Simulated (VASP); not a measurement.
From an unnamed-code input to VASP: KCaF$_{3}$ (strained database structure)

Unnamed-code input

```yaml
crystal:
  lattice:
    - [4.4160245713, 0.0, 0.0]
    - [0.0, 4.4160245713, 0.0]
    - [0.0, 0.0, 4.244682818]
  atoms:
    - { symbol: K, position: [0.5, 0.5, 0.5] }
    - { symbol: Ca, position: [0.0, 0.0, 0.0] }
    - { symbol: F, position: [0.0, 0.5, 0.0] }
    - { symbol: F, position: [0.0, 0.0, 0.5] }
    - { symbol: F, position: [0.5, 0.0, 0.0] }
kpoints:
  mp_grid: { grid: [6, 6, 6] }
  band_path:
    path:
      - [0.0, 0.0, 0.0]
      - [0.0, 0.5, 0.0]
      - [0.5, 0.5, 0.0]
      - [0.5, 0.5, 0.5]
      - [-0.5, -0.5, 0.489583]
    npoints: 1
hamiltonian:
  xc: pbe
scf:
  occupations: { method: fermi_dirac, width: 0.02 }
  n_extra_bands: 5
output:
  forces: true
  stress: true
  eigenvalues: true
```

**Question.** Which VASP files do the same job?

**Answer.** 

INCAR

```
ISMEAR = -1
LWAVE = .FALSE.
NELM = 120
GGA = PE
LREAL = .FALSE.
NBANDS = 28
IBRION = -1
NSW = 0
SIGMA = 0.02
PREC = Accurate
LCHARG = .TRUE.
LELF = .TRUE.
LASPH = .TRUE.
EDIFF = 1E-7
ISIF = 2
ENCUT = 520
```

KPOINTS

```
KPOINTS created by Atomic Simulation Environment
0
Gamma
6 6 6
0 0 0
```

KPOINTS_OPT

```
special points
5
Reciprocal
0.0000000000 0.0000000000 0.0000000000 1
0.0000000000 0.5000000000 0.0000000000 1
0.5000000000 0.5000000000 0.0000000000 1
0.5000000000 0.5000000000 0.5000000000 1
-0.5000000000 -0.5000000000 0.4895830000 1
```

POSCAR

```
K  Ca F
 1.0000000000000000
     4.4160245713000004    0.0000000000000000    0.0000000000000000
     0.0000000000000000    4.4160245713000004    0.0000000000000000
     0.0000000000000000    0.0000000000000000    4.2446828180000002
 K   Ca  F
   1   1   3
Cartesian
  2.2080122856499997  2.2080122856499997  2.1223414090000001
  0.0000000000000000  0.0000000000000000  0.0000000000000000
  0.0000000000000000  2.2080122856499997  0.0000000000000000
  0.0000000000000000  0.0000000000000000  2.1223414090000001
  2.2080122856499997  0.0000000000000000  0.0000000000000000
```

VASP ran with the recommended PBE PAW datasets (40 valence electrons in the cell). Other inputs would serve too.

|  | unnamed code | VASP |
| --- | --- | --- |
| gap between bands v and c | 6.53 eV | 6.51 eV |
| least direct gap | 6.63 eV | 6.60 eV |
| pressure | 4.8 GPa | 5.1 GPa |

The two codes use different PAW datasets and cutoffs. VASP's cell holds 40 valence electrons and the unnamed code's 40. The unnamed code's stress includes a Pulay correction; VASP's doesn't.

Time and hardware: the PBE single point behind this (5 atoms in its input) needed 81 s on one MPI rank of Intel Xeon Platinum 8488C. Launch command: `mpirun -np 1 vasp_std`. The host was shared with other jobs.
